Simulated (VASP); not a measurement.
# Na3Ca (Fm-3m) in VASP: a series of runs

The runs below take Na3Ca through single point, with r2SCAN.

All numbers are computed with VASP 6.6.1; they aren't measurements. Logs are shortened: lines on timing, memory, paths and dates and some standing lists are left out, and cuts for length are marked.

## Step 1: The cell of the first run

It takes space group Fm-3m (No. 225, cubic). Conventional cell: a = 8.117 Å, b = 8.117 Å, c = 8.117 Å, α = 90.00°, β = 90.00°, γ = 90.00°. Na (site symmetry -43m) has 10 Na at 3.51 to 4.06 Å and 4 Ca at 3.51 Å within 4.6 Å. Within 4.6 Å of Na (site symmetry m-3m) lie 8 Na at 3.51 Å and 6 Ca at 4.06 Å. Ca (site symmetry m-3m) has 14 Na at 3.51 to 4.06 Å within 4.6 Å.

## Step 2: Single point, r2SCAN

The input, POSCAR:

```
Na3Ca
1.0
    0.0000000000      4.0584476130      4.0584476130
    4.0584476130      0.0000000000      4.0584476130
    4.0584476130      4.0584476130      0.0000000000
Na Ca
3 1
Direct
    0.2500000000      0.2500000000      0.2500000000
    0.7500000000      0.7500000000      0.7500000000
    0.5000000000      0.5000000000      0.5000000000
    0.0000000000      0.0000000000      0.0000000000
```

The input, INCAR.step1:

```
  PREC = Accurate
  ENCUT = 520
  ISMEAR = 1
  SIGMA = 0.1
  LREAL = F
  LASPH = T
  NELM = 100
  NBANDS = 24
  GGA = PE
  ALGO = Normal
  EDIFF = 1E-4
  LWAVE = T
  LCHARG = F
```

The input, INCAR.step2:

```
  PREC = Accurate
  ENCUT = 520
  EDIFF = 1E-6
  ISMEAR = 1
  SIGMA = 0.1
  LREAL = F
  LASPH = T
  NELM = 100
  ALGO = Normal
  ISIF = 2
  LWAVE = F
  LCHARG = F
  METAGGA = R2SCAN
  LMIXTAU = T
  NBANDS = 24
  ISTART = 1
```

The input, KPOINTS:

```
regular mesh
0
Gamma
  5 5 5
```

Potentials or basis: VASP PAW PBE potentials, release 64 (Na_pv, Ca_sv).

The run is started by

```
cat potpaw_PBE.64/Na_pv/POTCAR potpaw_PBE.64/Ca_sv/POTCAR > POTCAR
cp INCAR.step1 INCAR
mpirun -np 1 vasp_std > vasp.out
cp INCAR.step2 INCAR
mpirun -np 1 vasp_std > vasp.out
```

OUTCAR:

```text
PREC = Accurate
   ENCUT = 520
   EDIFF = 1E-6
   ISMEAR = 1
   LREAL = F
   LASPH = T
   NELM = 100
   ISIF = 2
   METAGGA = R2SCAN
   ISTART = 1

 ion  position               nearest neighbor table
   1  0.250  0.250  0.250-
   2  0.750  0.750  0.750-
   3  0.500  0.500  0.500-
   4  0.000  0.000  0.000-

  LATTYP: Found a face centered cubic cell.
 ALAT       =     8.1168952260

  Lattice vectors:

 A1 = (   0.0000000000,   4.0584476130,   4.0584476130)
 A2 = (   4.0584476130,   0.0000000000,   4.0584476130)
 A3 = (   4.0584476130,   4.0584476130,   0.0000000000)

Analysis of symmetry for initial positions (statically):
=====================================================================
 Subroutine PRICEL returns:
 Original cell was already a primitive cell.

 Routine SETGRP: Setting up the symmetry group for a
 face centered cubic supercell.

 Subroutine GETGRP returns: Found 48 space group operations
 (whereof 48 operations were pure point group operations)
 out of a pool of 48 trial point group operations.

The static configuration has the point symmetry O_h .

Analysis of symmetry for dynamics (positions and initial velocities):
=====================================================================
 Subroutine PRICEL returns:
 Original cell was already a primitive cell.

 Routine SETGRP: Setting up the symmetry group for a
 face centered cubic supercell.

 Subroutine GETGRP returns: Found 48 space group operations
 (whereof 48 operations were pure point group operations)
 out of a pool of 48 trial point group operations.

The dynamic configuration has the point symmetry O_h .

 Subroutine INISYM returns: Found 48 space group operations
 (whereof 48 operations are pure point group operations),
 and found     1 'primitive' translations

----------------------------------------------------------------------------------------

                                     Primitive cell

  volume of cell :     133.6934

  direct lattice vectors                    reciprocal lattice vectors
     0.000000000  4.058447613  4.058447613    -0.123199816  0.123199816  0.123199816
     4.058447613  0.000000000  4.058447613     0.123199816 -0.123199816  0.123199816
     4.058447613  4.058447613  0.000000000     0.123199816  0.123199816 -0.123199816

  length of vectors
     5.739511656  5.739511656  5.739511656     0.213388341  0.213388341  0.213388341

  position of ions in fractional coordinates (direct lattice)
     0.250000000  0.250000000  0.250000000
     0.750000000  0.750000000  0.750000000
     0.500000000  0.500000000  0.500000000
     0.000000000  0.000000000  0.000000000

  ion indices of the primitive-cell ions
   primitive index   ion index
                 1           1
                 2           2
                 3           3
                 4           4

----------------------------------------------------------------------------------------

 KPOINTS: regular mesh

Automatic generation of k-mesh.
 Grid dimensions read from file:
 generate k-points for:    5    5    5

 Generating k-lattice:

  Cartesian coordinates                     Fractional coordinates (reciprocal lattice)
    -0.024639963  0.024639963  0.024639963     0.200000000  0.000000000  0.000000000
     0.024639963 -0.024639963  0.024639963     0.000000000  0.200000000  0.000000000
     0.024639963  0.024639963 -0.024639963     0.000000000  0.000000000  0.200000000

  Length of vectors
     0.042677668  0.042677668  0.042677668

  Shift w.r.t. Gamma in fractional coordinates (k-lattice)
     0.000000000  0.000000000  0.000000000

 Subroutine IBZKPT returns following result:
 ===========================================

 Found     10 irreducible k-points:

 Following reciprocal coordinates:
            Coordinates               Weight
  0.000000  0.000000  0.000000      1.000000
  0.200000  0.000000  0.000000      8.000000
  0.400000  0.000000  0.000000      8.000000
  0.200000  0.200000  0.000000      6.000000
  0.400000  0.200000  0.000000     24.000000
 -0.400000  0.200000  0.000000     24.000000
 -0.200000  0.200000  0.000000     12.000000
  0.400000  0.400000  0.000000      6.000000
 -0.400000  0.400000  0.000000     12.000000
 -0.400000  0.400000  0.200000     24.000000
   k-points           NKPTS =     10   k-points in BZ     NKDIM =     10   number of bands    NBANDS=     24
   number of dos      NEDOS =    301   number of ions     NIONS =      4
   total plane-waves  NPLWV = 110592
   dimension x,y,z NGX =    48 NGY =   48 NGZ =   48
   dimension x,y,z NGXF=    96 NGYF=   96 NGZF=   96
   ions per type =               3   1
   NGX,Y,Z   is equivalent  to a cutoff of  13.90, 13.90, 13.90 a.u.
   NGXF,Y,Z  is equivalent  to a cutoff of  27.81, 27.81, 27.81 a.u.
 SYSTEM =  unknown system
   PREC   = accura    normal or accurate (medium, high low for compatibility)
   ISTART =      1    job   : 0-new  1-cont  2-samecut
   ICHARG =      0    charge: 1-file 2-atom 10-const
   ISPIN  =      1    spin polarized calculation?
   LNONCOLLINEAR =      F non collinear calculations
   LSORBIT =      F    spin-orbit coupling
   LASPH  =      T    aspherical Exc in radial PAW
   ENCUT  =  520.0 eV  38.22 Ry    6.18 a.u.  10.67 10.67 10.67*2*pi/ulx,y,z
   NELM   =    100;   NELMIN=  2; NELMDL=  0     # of ELM steps
   EDIFF  = 0.1E-05   stopping-criterion for ELM
   LREAL  =      F    real-space projection
   EDIFFG = 0.1E-04   stopping-criterion for IOM
   NSW    =      0    number of steps for IOM
   IBRION =     -1    ionic relax: 0-MD 1-quasi-New 2-CG
   NFREE  =      0    steps in history (QN), initial steepest desc. (CG)
   ISIF   =      2    stress and relaxation
   ISYM   =      2    0-nonsym 1-usesym 2-fastsym
   POTIM  = 0.5000    time-step for ionic-motion
   TEBEG  =    0.0;   TEEND  =   0.0 temperature during run
   PSTRESS=    0.0 pullay stress
   NELECT =      31.0000    total number of electrons
   NUPDOWN=      -1.0000    fix difference up-down
   EMIN   =  10.00;   EMAX   =-10.00  energy-range for DOS
   EFERMI =   0.00;   METHOD = LEGACY
   ISMEAR =     1;   SIGMA  =   0.10  broadening in eV -4-tet -1-fermi 0-gaus
   EFERMI_NEDOS =   21; number of points for ismear=-14 and -15
   IALGO  =     38    algorithm
   IMIX   =      4    mixing-type and parameters
     AMIX     =   0.40;   BMIX     =  1.00
     AMIX_MAG =   1.60;   BMIX_MAG =  1.00
  volume/ion in A,a.u.               =      33.42       225.55
  Fermi-wavevector in a.u.,A,eV,Ry     =   1.005755  1.900601 13.762875  1.011543
  Thomas-Fermi vector in A             =   2.138454
   LORBIT       =      0    0 simple, 1 ext, 2 COOP (PROOUT), +10 PAW based schemes
   METAGGA = R2SCAN    functional components
   LHFCALC =     F    Hartree Fock is set to
   AEXX    =    0.0000 exact exchange contribution
   IVDW    =     0    specifies the selected vdW correction
   LEPSILON=     F    determine dielectric tensor
   LRPA    =     F    only Hartree local field effects (RPA)
 non-spin polarized calculation
 Methfessel and Paxton  Order N= 1 SIGMA  =   0.10
  energy-cutoff  :      520.00
  volume of cell :      133.69
 maximum number of plane-waves:      3647
 NGX is ok and might be reduce to    48
   NGX = 21   NGY = 21   NGZ = 21

 number of electron      30.9999991 magnetization

 Free energy of the ion-electron system (eV)
  ---------------------------------------------------
  ext. energy  EPLUGINS =         0.00000000
  ---------------------------------------------------
  free energy    TOTEN  =       -17.26410257 eV

  energy without entropy =      -17.25729522  energy(sigma->0) =      -17.26183346

 E-fermi :   1.2526     XC(G=0):  -7.7435

 val. band max:        1.2517117724   @ k =  -0.4000   0.2000   0.0000
 cond. band min:       1.2630798451   @ k =  -0.2000   0.2000   0.0000
 fundamental gap:      0.0113680727
 Fermi energy:         1.2525568432

 k-point     1 :       0.0000    0.0000    0.0000
  band No.  band energies     occupation
      1     -43.2317      2.00000
      2     -24.3047      2.00000
      3     -24.3043      2.00000
      4     -24.3043      2.00000
      5     -24.3014      2.00000
      6     -24.3010      2.00000
[... 16 lines left out ...]
     23       6.6685      0.00000
     24       6.7980      0.00000

 k-point     2 :       0.2000    0.0000    0.0000
  band No.  band energies     occupation
      1     -43.2317      2.00000
      2     -24.3062      2.00000
      3     -24.3050      2.00000
      4     -24.3046      2.00000
      5     -24.3017      2.00000
      6     -24.3013      2.00000
[... 16 lines left out ...]
     23       5.9230      0.00000
     24       6.3438      0.00000

 k-point     3 :       0.4000    0.0000    0.0000
  band No.  band energies     occupation
      1     -43.2317      2.00000
      2     -24.3054      2.00000
      3     -24.3052      2.00000
      4     -24.3050      2.00000
      5     -24.3023      2.00000
      6     -24.3020      2.00000
[... 16 lines left out ...]
     23       5.2535      0.00000
     24       6.3331      0.00000

 k-point     4 :       0.2000    0.2000    0.0000
  band No.  band energies     occupation
      1     -43.2317      2.00000
      2     -24.3079      2.00000
      3     -24.3076      2.00000
      4     -24.3030      2.00000
      5     -24.3014      2.00000
      6     -24.2994      2.00000
[... 16 lines left out ...]
     23       5.6107      0.00000
     24       6.3370      0.00000

 k-point     5 :       0.4000    0.2000    0.0000
  band No.  band energies     occupation
      1     -43.2317      2.00000
      2     -24.3094      2.00000
      3     -24.3086      2.00000
      4     -24.3054      2.00000
      5     -24.2992      2.00000
      6     -24.2988      2.00000
[... 73 lines left out ...]
 k-point     8 :       0.4000    0.4000    0.0000
  band No.  band energies     occupation
      1     -43.2317      2.00000
      2     -24.3124      2.00000
      3     -24.3121      2.00000
      4     -24.3059      2.00000
      5     -24.2969      2.00000
      6     -24.2966      2.00000
[... 16 lines left out ...]
     23       5.4659      0.00000
     24       6.2861      0.00000

 k-point     9 :      -0.4000    0.4000    0.0000
  band No.  band energies     occupation
      1     -43.2317      2.00000
      2     -24.3119      2.00000
      3     -24.3105      2.00000
      4     -24.3070      2.00000
      5     -24.2986      2.00000
      6     -24.2972      2.00000
[... 16 lines left out ...]
     23       5.6116      0.00000
     24       6.3681      0.00000

 k-point    10 :      -0.4000    0.4000    0.2000
  band No.  band energies     occupation
      1     -43.2317      2.00000
      2     -24.3110      2.00000
      3     -24.3074      2.00000
      4     -24.3072      2.00000
      5     -24.3021      2.00000
      6     -24.2968      2.00000
[... 16 lines left out ...]
     23       5.8262      0.00000
     24       6.4900      0.00000

------------------------ aborting loop because EDIFF is reached ----------------------------------------

  FORCE on cell =-STRESS in cart. coord.  units (eV):
  Direction    XX          YY          ZZ          XY          YZ          ZX
  --------------------------------------------------------------------------------------
  -------------------------------------------------------------------------------------
  Total        1.7227515      1.7227515      1.7227515      0.0000000     -0.0000000      0.0000000
  in kB       20.6454045     20.6454045     20.6454045      0.0000000     -0.0000000      0.0000000
  external PRESSURE =      20.6454045 kB  Pullay stress =       0.0000000 kB

 VOLUME and BASIS-vectors are now :
 -----------------------------------------------------------------------------
  energy-cutoff  :      520.00
  volume of cell :      133.69
      direct lattice vectors                 reciprocal lattice vectors
     0.000000000  4.058447613  4.058447613    -0.123199816  0.123199816  0.123199816
     4.058447613  0.000000000  4.058447613     0.123199816 -0.123199816  0.123199816
     4.058447613  4.058447613  0.000000000     0.123199816  0.123199816 -0.123199816

 POSITION                                       TOTAL-FORCE (eV/Angst)
 -----------------------------------------------------------------------------------
      2.02922      2.02922      2.02922        -0.000000     -0.000000     -0.000000
      6.08767      6.08767      6.08767         0.000000      0.000000      0.000000
      4.05845      4.05845      4.05845        -0.000000     -0.000000     -0.000000
      0.00000      0.00000      0.00000        -0.000000     -0.000000     -0.000000
 -----------------------------------------------------------------------------------
    total drift:                               -0.000000     -0.000000      0.000000

  FREE ENERGIE OF THE ION-ELECTRON SYSTEM (eV)
  ---------------------------------------------------
  free  energy   TOTEN  =       -17.2641025738 eV

  energy  without entropy=      -17.2572952250  energy(sigma->0) =      -17.26183346
```

Wall time 2.5 min (1 thread of AMD EPYC 9R45 (Zen 5), shared host); peak memory 0.33 GiB.

What came out:

```
Free energy            : -17.2641 eV
Pressure               : 2.1 GPa
Band gap on the k mesh : zero (an odd number of electrons rules out a gap without spin polarisation)
```

Levels at points of the mesh, in eV from the Fermi level:
```csv
k point,band 11,band 12,band 13,band 14,band 15,band 16,band 17,band 18,band 19,band 20
"(0.00, 0.00, 0.00)",-24.58,-24.58,-24.58,-4.02,1.07,1.07,1.07,1.80,1.80,2.82
```

Caveat: the PAW data sets were made with another functional, which shifts forces and pressure a little.

[end of part 1 of 2]
